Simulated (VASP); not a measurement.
## NiTe2: structure and properties in VASP

What structure and properties does PBEsol + U give NiTe2, and how near are they to the measured ones? The steps: magnetic order: ferromagnetic, magnetic order: antiferromagnetic, q = (0, 0, 1/2), magnetic order: antiferromagnetic, q = (1/2, 1/2, 1/2), magnetic order: antiferromagnetic, q = (1/2, 1/2, 0), the orders side by side, full relaxation (PBEsol + U), second relaxation, density, ELF and potential (PBEsol + U), bands along the symmetry lines (PBEsol + U), total and projected DOS (PBEsol + U), zone-centre phonons (PBEsol + U) and bands along the symmetry lines (PBEsol + U + SOC). The start is a cell from a database of measured crystal structures.

Calculated with VASP 6.6.1; PBEsol, DFT+U (Ni d 5 eV), spin-polarised from a ferromagnetic start (one magnetic atom a cell); plane waves and PAW (Ni, Te), in the first sound run; inputs show where later runs differ.

The experiments to compare with:

For NiTe2, CdI2-type trigonal (1T) (crystals grown from Te solution, 300 K), “Topological Type-II Dirac Fermions Approaching the Fermi Level in a Transition Metal Dichalcogenide NiTe2” (2018, arxiv:1808.07610) gives, by powder XRD, Rietveld: lattice constant a (a from Rietveld refinement) 3.855 ± 0.0009 Å; Raman mode (Eg (tentative assignment)) about 76 cm⁻¹ [tentative assignment: paper says the peak is probably the Eg mode].

The database entry behind the starting cell is an old determination (1938), so it need not match the best structure at ambient conditions.

### Step 1. The structure

Symmetry: P-3m1, No. 164, trigonal system. Conventional cell: a = 3.869 Å, b = 3.869 Å, c = 5.308 Å, α = 90.00°, β = 90.00°, γ = 120.00°. Ni has 6 Te at 2.60 Å nearest. Te has 3 Ni at 2.60 Å nearest. Farther neighbours and most contacts between anions are not listed.

Structure file:

```xyz
3
Lattice="3.8690 0.0000 0.0000 -1.9345 3.3507 0.0000 0.0000 0.0000 5.3080" Properties=species:S:1:pos:R:3 pbc="T T T"
Ni    0.0000    0.0000    0.0000
Te    0.0000    2.2338    1.3270
Te    1.9345    1.1169    3.9810
```

### Step 2. Magnetic order: ferromagnetic

The properties of a magnet depend on its order, so a few collinear patterns are compared first on the cell as listed, beginning with all moments parallel. PBEsol restores the gradient expansion of exchange and is tuned for the cells of solids. A Hubbard U penalises fractional filling of the localised shell, which semilocal functionals favour.

Input file INCAR:

```
SYSTEM = NiTe2
PREC = Accurate
ENCUT = 400
EDIFF = 1E-06
NELM = 100
ISMEAR = 0
SIGMA = 0.05
LREAL = .FALSE.
ALGO = Normal
GGA = PS
NBANDS = 19
ISPIN = 2
MAGMOM = 1 0 0
LDAU = .TRUE.
LDAUTYPE = 2
LDAUL = 2 -1
LDAUU = 5 0
LDAUJ = 0 0
LDAUPRINT = 1
LASPH = .TRUE.
LMAXMIX = 4
LORBIT = 11
LWAVE = .FALSE.
LCHARG = .FALSE.
KPAR = 8
ISIF = 2
```

Input file POSCAR:

```
NiTe2
1.0
    3.8690000000      0.0000000000      0.0000000000
   -1.9345000000      3.3506522872      0.0000000000
    0.0000000000      0.0000000000      5.3080000000
Ni Te
1 2
Direct
    0.0000000000      0.0000000000      0.0000000000
    0.3333333333      0.6666666667      0.2500000000
    0.6666666667      0.3333333333      0.7500000000
```

Input file KPOINTS:

```
Automatic mesh
0
Gamma
7 7 4
0 0 0
```

Potentials, in the order of the species: Ni and Te (PBE family, release 64).

The run is started by

```sh
> mpirun -np 8 vasp_std
```

What it wrote:

```text
[banner, memory and clock lines left out]
running    8 mpi-ranks, on    1 nodes
 distrk:  each k-point on    1 cores,    8 groups
 distr:  one band on    1 cores,    1 groups

 POSCAR found type information on POSCAR NiTe
 POSCAR found :  2 types and       3 ions
|                                                                             |
|           W    W    AA    RRRRR   N    N  II  N    N   GGGG   !!!           |
|           W    W   A  A   R    R  NN   N  II  NN   N  G    G  !!!           |
|           W    W  A    A  R    R  N N  N  II  N N  N  G       !!!           |
|           W WW W  AAAAAA  RRRRR   N  N N  II  N  N N  G  GGG   !            |
|           WW  WW  A    A  R   R   N   NN  II  N   NN  G    G                |
|           W    W  A    A  R    R  N    N  II  N    N   GGGG   !!!           |
|                                                                             |
|     For optimal performance we recommend to set                             |
|       NCORE = 2 up to number-of-cores-per-socket                            |
|     NCORE specifies how many cores store one orbital (NPAR=cpu/NCORE).      |
|     This setting can greatly improve the performance of VASP for DFT.       |
|     The default, NCORE=1 might be grossly inefficient on modern             |
|     multi-core architectures or massively parallel machines. Do your        |
|     Unfortunately you need to use the default for GW and RPA                |
|     calculations (for HF NCORE is supported but not extensively tested      |
|     yet).                                                                   |
|                                                                             |

|                                                                             |
|               ----> ADVICE to this user running VASP <----                  |
|                                                                             |
|     You enforced a specific xc type in the INCAR file but a different       |
|     [... a line on the potential file left out ...]
|     I HOPE YOU KNOW WHAT YOU ARE DOING!                                     |
|                                                                             |

 LDA part: xc-table for (Slater+PW92), standard interpolation
 POSCAR, INCAR and KPOINTS ok, starting setup
 FFT: planning ... GRIDC
 FFT: planning ... GRID_SOFT
 FFT: planning ... GRID
 WAVECAR not read
 entering main loop
       N       E                     dE             d eps       ncg     rms          rms(c)
DAV:   1     0.102010716413E+03    0.10201E+03   -0.74726E+03  2144   0.846E+02
DAV:   2    -0.421984014151E+01   -0.10623E+03   -0.10192E+03  2277   0.198E+02
DAV:   3    -0.109532246974E+02   -0.67334E+01   -0.66483E+01  2573   0.591E+01
DAV:   4    -0.110861468352E+02   -0.13292E+00   -0.13283E+00  2656   0.798E+00
DAV:   5    -0.110891443208E+02   -0.29975E-02   -0.29974E-02  2493   0.121E+00    0.115E+01
DAV:   6    -0.115980929834E+02   -0.50895E+00   -0.52094E+00  2364   0.423E+01    0.950E+00
DAV:   7    -0.110119856121E+02    0.58611E+00   -0.29658E+00  2597   0.390E+01    0.496E+00
DAV:   8    -0.109854860945E+02    0.26500E-01   -0.38756E-01  2450   0.915E+00    0.155E+00
DAV:   9    -0.109982304378E+02   -0.12744E-01   -0.33143E-02  2862   0.181E+00    0.887E-01
DAV:  10    -0.110011321851E+02   -0.29017E-02   -0.13721E-02  3130   0.149E+00    0.366E-01
DAV:  11    -0.110019518767E+02   -0.81969E-03   -0.67669E-03  3281   0.837E-01    0.119E-01
DAV:  12    -0.110021160545E+02   -0.16418E-03   -0.62078E-04  2939   0.211E-01    0.104E-01
DAV:  13    -0.110021437207E+02   -0.27666E-04   -0.62185E-05  3226   0.934E-02    0.565E-02
DAV:  14    -0.110022080634E+02   -0.64343E-04   -0.32755E-04  3512   0.225E-01    0.275E-02
DAV:  15    -0.110022292208E+02   -0.21157E-04   -0.17679E-04  3441   0.152E-01    0.114E-02
DAV:  16    -0.110022325266E+02   -0.33058E-05   -0.11258E-05  2614   0.249E-02    0.471E-03
DAV:  17    -0.110022329943E+02   -0.46767E-06   -0.13357E-06  1166   0.130E-02
   1 F= -.11002233E+02 E0= -.11001771E+02  d E =-.924346E-03  mag=     0.0001
```

Run time: 29 s. Hardware: 8 MPI ranks of Intel Xeon Platinum 8175M at 2.50GHz (Skylake/Cascade Lake), shared host; peak memory 1.8 GiB.

Lines that name or quote the potential files are left out of all logs, and their timing lines are given in words.

Parts of OUTCAR (step 2):

```text
ion  position               nearest neighbor table
   1  0.000  0.000  0.000-   2 2.60   3 2.60   2 2.60   3 2.60   3 2.60   2 2.60
   2  0.333  0.667  0.250-   1 2.60   1 2.60   1 2.60   3 3.47   3 3.47   3 3.47   3 3.47   3 3.47
                             3 3.47
   3  0.667  0.333  0.750-   1 2.60   1 2.60   1 2.60   2 3.47   2 3.47   2 3.47   2 3.47   2 3.47
                             2 3.47

  LATTYP: Found a hexagonal cell.
 ALAT       =     3.8690000000
 C/A-ratio  =     1.3719307315

 Subroutine GETGRP returns: Found 12 space group operations
 (whereof 12 operations were pure point group operations)

The static configuration has the point symmetry D_3d.

 Found     28 irreducible k-points:

   k-points           NKPTS =     28   k-points in BZ     NKDIM =     28   number of bands    NBANDS=     19

   dimension x,y,z NGX =    28 NGY =   28 NGZ =   36
   dimension x,y,z NGXF=    56 NGYF=   56 NGZF=   72

   ENCUT  =  400.0 eV  29.40 Ry    5.42 a.u.   6.31  6.31  8.66*2*pi/ulx,y,z

   NELECT =      22.0000    total number of electrons

 k-points in reciprocal lattice and weights: Automatic mesh
   0.00000000  0.00000000  0.00000000       0.005
   0.14285714  0.00000000  0.00000000       0.031
   0.28571429  0.00000000  0.00000000       0.031
   0.42857143  0.00000000  0.00000000       0.031
   0.14285714  0.14285714  0.00000000       0.031
   0.28571429  0.14285714  0.00000000       0.061
   0.42857143  0.14285714  0.00000000       0.031
   0.28571429  0.28571429  0.00000000       0.031
   0.00000000  0.00000000  0.25000000       0.010
[...]
0.42857143  0.14285714  0.50000000       0.031
   0.28571429  0.28571429  0.50000000       0.031

atom =   1  type =  1  l = 2

 onsite density matrix

spin component  1

  0.8741  0.0000 -0.0000  0.0803  0.0000
  0.0000  0.8242 -0.0000  0.0000  0.0803
 -0.0000 -0.0000  0.9301 -0.0000 -0.0000
  0.0803  0.0000 -0.0000  0.8242 -0.0000
  0.0000  0.0803 -0.0000 -0.0000  0.8741

spin component  2

  0.8740  0.0000 -0.0000  0.0804  0.0000
  0.0000  0.8240 -0.0000  0.0000  0.0804
 -0.0000 -0.0000  0.9301 -0.0000 -0.0000
  0.0804  0.0000 -0.0000  0.8240 -0.0000
  0.0000  0.0804 -0.0000 -0.0000  0.8740

 occupancies and eigenvectors

  o =  0.7648  v =  0.0000  0.0000  0.0000  0.0000  0.0000 -0.0000 -0.8052  0.0000  0.0000  0.5930      0.0000  0.0000  0.0000  0.0000  0.0000  0.0000  0.0000  0.0000  0.0000  0.0000
  o =  0.7648  v =  0.0000  0.0000  0.0000  0.0000  0.0000  0.5930 -0.0000  0.0000 -0.8052  0.0000      0.0000  0.0000  0.0000  0.0000  0.0000  0.0000  0.0000  0.0000  0.0000  0.0000
  o =  0.7651  v =  0.0000  0.8052 -0.0000  0.0000 -0.5930  0.0000  0.0000  0.0000  0.0000  0.0000      0.0000  0.0000  0.0000  0.0000  0.0000  0.0000  0.0000  0.0000  0.0000  0.0000
  o =  0.7651  v = -0.5930  0.0000 -0.0000  0.8052  0.0000  0.0000  0.0000  0.0000  0.0000  0.0000      0.0000  0.0000  0.0000  0.0000  0.0000  0.0000  0.0000  0.0000  0.0000  0.0000
  o =  0.9301  v =  0.0000 -0.0000 -1.0000 -0.0000 -0.0000  0.0000  0.0000  0.0000  0.0000  0.0000      0.0000  0.0000  0.0000  0.0000  0.0000  0.0000  0.0000  0.0000  0.0000  0.0000
  o =  0.9301  v =  0.0000  0.0000  0.0000  0.0000  0.0000 -0.0000 -0.0000 -1.0000 -0.0000 -0.0000      0.0000  0.0000  0.0000  0.0000  0.0000  0.0000  0.0000  0.0000  0.0000  0.0000
  o =  0.9332  v =  0.0000 -0.5930  0.0000  0.0000 -0.8052  0.0000  0.0000  0.0000  0.0000  0.0000      0.0000  0.0000  0.0000  0.0000  0.0000  0.0000  0.0000  0.0000  0.0000  0.0000
  o =  0.9332  v = -0.8052  0.0000  0.0000 -0.5930 -0.0000  0.0000  0.0000  0.0000  0.0000  0.0000      0.0000  0.0000  0.0000  0.0000  0.0000  0.0000  0.0000  0.0000  0.0000  0.0000
  o =  0.9332  v =  0.0000  0.0000  0.0000  0.0000  0.0000  0.0000 -0.5930  0.0000  0.0000 -0.8052      0.0000  0.0000  0.0000  0.0000  0.0000  0.0000  0.0000  0.0000  0.0000  0.0000
  o =  0.9332  v =  0.0000  0.0000  0.0000  0.0000  0.0000  0.8052  0.0000 -0.0000  0.5930  0.0000      0.0000  0.0000  0.0000  0.0000  0.0000  0.0000  0.0000  0.0000  0.0000  0.0000

 average (electrostatic) potential at core
       1 -82.3797       2 -86.9480       3 -86.9480

 E-fermi :   7.6790

 spin component 1
 k-point     1 :       0.0000    0.0000    0.0000
  band No.  band energies     occupation
    ...
      4       3.9033      1.00000
      5       3.9033      1.00000
      6       4.8990      1.00000
      7       4.8990      1.00000
      8       5.2995      1.00000
      9       8.1445      0.00000
     10       8.1445      0.00000
     11       8.5876      0.00000
     12       8.5876      0.00000
     13      10.0494      0.00000
    ...

 k-point     2 :       0.1429    0.0000    0.0000
  band No.  band energies     occupation
    ...
      6       4.8295      1.00000
      7       4.8537      1.00000
      8       5.2328      1.00000
      9       6.4615      1.00000
     10       7.1836      1.00000
     11       8.1009      0.00000
     12       9.2740      0.00000
     13       9.7667      0.00000
     14      12.3546      0.00000
     15      13.4898      0.00000
    ...

 k-point     3 :       0.2857    0.0000    0.0000
  band No.  band energies     occupation
    ...
      7       4.6807      1.00000
      8       4.9695      1.00000
      9       5.3944      1.00000
     10       6.1206      1.00000
     11       6.7967      1.00000
     12       8.8093      0.00000
     13       9.6235      0.00000
     14      11.5291      0.00000
     15      14.1698      0.00000
     16      14.3066      0.00000
    ...

 k-point     4 :       0.4286    0.0000    0.0000
  band No.  band energies     occupation
    ...
      7       4.6736      1.00000
      8       4.7027      1.00000
      9       5.0961      1.00000
     10       5.2823      1.00000
     11       5.7798      1.00000
     12       7.7726      0.00403
     13       9.6875      0.00000
     14      11.0172      0.00000
     15      13.6387      0.00000
     16      13.6957      0.00000
    ...

 k-point     5 :       0.1429    0.1429    0.0000
  band No.  band energies     occupation
    ...
      6       4.4586      1.00000
      7       4.8636      1.00000
      8       5.0209      1.00000
      9       5.5778      1.00000
     10       5.8082      1.00000
     11       8.2791      0.00000
     12       8.4428      0.00000
     13       9.3391      0.00000
     14      12.6663      0.00000
     15      13.2034      0.00000
    ...

 k-point     6 :       0.2857    0.1429    0.0000
  band No.  band energies     occupation
    ...
      7       4.7740      1.00000
      8       4.9683      1.00000
      9       5.1258      1.00000
     10       5.2357      1.00000
     11       6.8792      1.00000
     12       8.0006      0.00000
     13       8.7682      0.00000
     14      11.8990      0.00000
     15      12.6973      0.00000
     16      14.8699      0.00000
    ...

  Total       -2.5250707     -2.5250707     -2.2293323      0.0000000      0.0000000     -0.0000000
  in kB      -58.7929313    -58.7929313    -51.9070537      0.0000000      0.0000000     -0.0000000
  external PRESSURE =     -56.4976387 kB  Pullay stress =       0.0000000 kB

  energy-cutoff  :      400.00
  volume of cell :       68.81
      direct lattice vectors                 reciprocal lattice vectors
     3.869000000  0.000000000  0.000000000     0.258464720  0.149224675  0.000000000
    -1.934500000  3.350652287  0.000000000     0.000000000  0.298449351  0.000000000
     0.000000000  0.000000000  5.308000000     0.000000000  0.000000000  0.188394876

 POSITION                                       TOTAL-FORCE (eV/Angst)
 -----------------------------------------------------------------------------------
      0.00000      0.00000      0.00000         0.000000      0.000000      0.000000
     -0.00000      2.23377      1.32700         0.000000     -0.000000     -0.434720
      1.93450      1.11688      3.98100        -0.000000      0.000000      0.434720
 -----------------------------------------------------------------------------------
    total drift:                               -0.000000     -0.000000     -0.000000

  FREE ENERGIE OF THE ION-ELECTRON SYSTEM (eV)
  ---------------------------------------------------
  free  energy   TOTEN  =       -11.0022329943 eV

  energy  without entropy=      -11.0013086484  energy(sigma->0) =      -11.00177082

 total charge
# of ion       s       p       d       tot
------------------------------------------
    1        0.410   0.457   8.621   9.487
    2        1.405   1.837   0.055   3.297
    3        1.405   1.837   0.055   3.297
--------------------------------------------------
tot          3.220   4.130   8.732  16.082

 magnetization (x)
# of ion       s       p       d       tot
------------------------------------------
    1        0.000  -0.000   0.001   0.001
    2       -0.000  -0.000  -0.000  -0.000
    3       -0.000  -0.000  -0.000  -0.000
--------------------------------------------------
tot         -0.000  -0.000   0.001   0.000

[... 6 further parts left out ...]
```

The k-mesh is coarse for a metal. A U on the itinerant d states of such a compound is hard to justify; it moves the bands at the Fermi level. The PAW data sets were made with PBE, which is usual practice but a small mismatch for other functionals. At this level the cell is under a tension of 5.6 GPa, so at these settings it is away from equilibrium.

This step gave:

| Item | Value |
| --- | --- |
| SCF cycles | 17 |
| electrons | 22 |
| bands | 19 |
| irreducible k-points | 28 |
| symmetry operations | 12 |
| free energy (TOTEN) | -11.00 eV |
| energy at zero smearing | -11.00 eV |
| Fermi energy | 7.679 eV |
| pressure | -5.650 GPa |
| metallic | yes |

Spin moment in the PAW sphere by atom:

| atom | spin moment in the PAW sphere (μB) |
| --- | --- |
| Ni1 | 0.0010 |
| Te2 | 0.0000 |
| Te3 | 0.0000 |

Force by atom:

| atom | x (eV/Å) | y (eV/Å) | z (eV/Å) | size |
| --- | --- | --- | --- | --- |
| Ni1 | 0.000 | 0.000 | 0.000 | 0.000 |
| Te2 | 0.000 | 0.000 | -0.435 | 0.435 |
| Te3 | 0.000 | 0.000 | 0.435 | 0.435 |

The moments fall under 0.1 μB, and the mesh shows no gap.

(Continued in part 2 of 11.)

[Lines on the potential files, build, host, timing and source positions are cut from VASP's logs without a mark.]

[Logs are printed without paths, hosts, clocks, repeated set-up lines and the standing remarks that a program may print on its own settings, such as how far it seeks lower states.]

[Hosts, paths, dates, database ids (printed as entryN), source tags and the programs' standing remarks are cut or masked in the printed files.]

[A measured line is paired with the nearest computed mode of its activity, which favours agreement.]

[In band tables of VASP the shares of atoms and orbitals are scaled to a sum of 1 inside the atoms' spheres.]
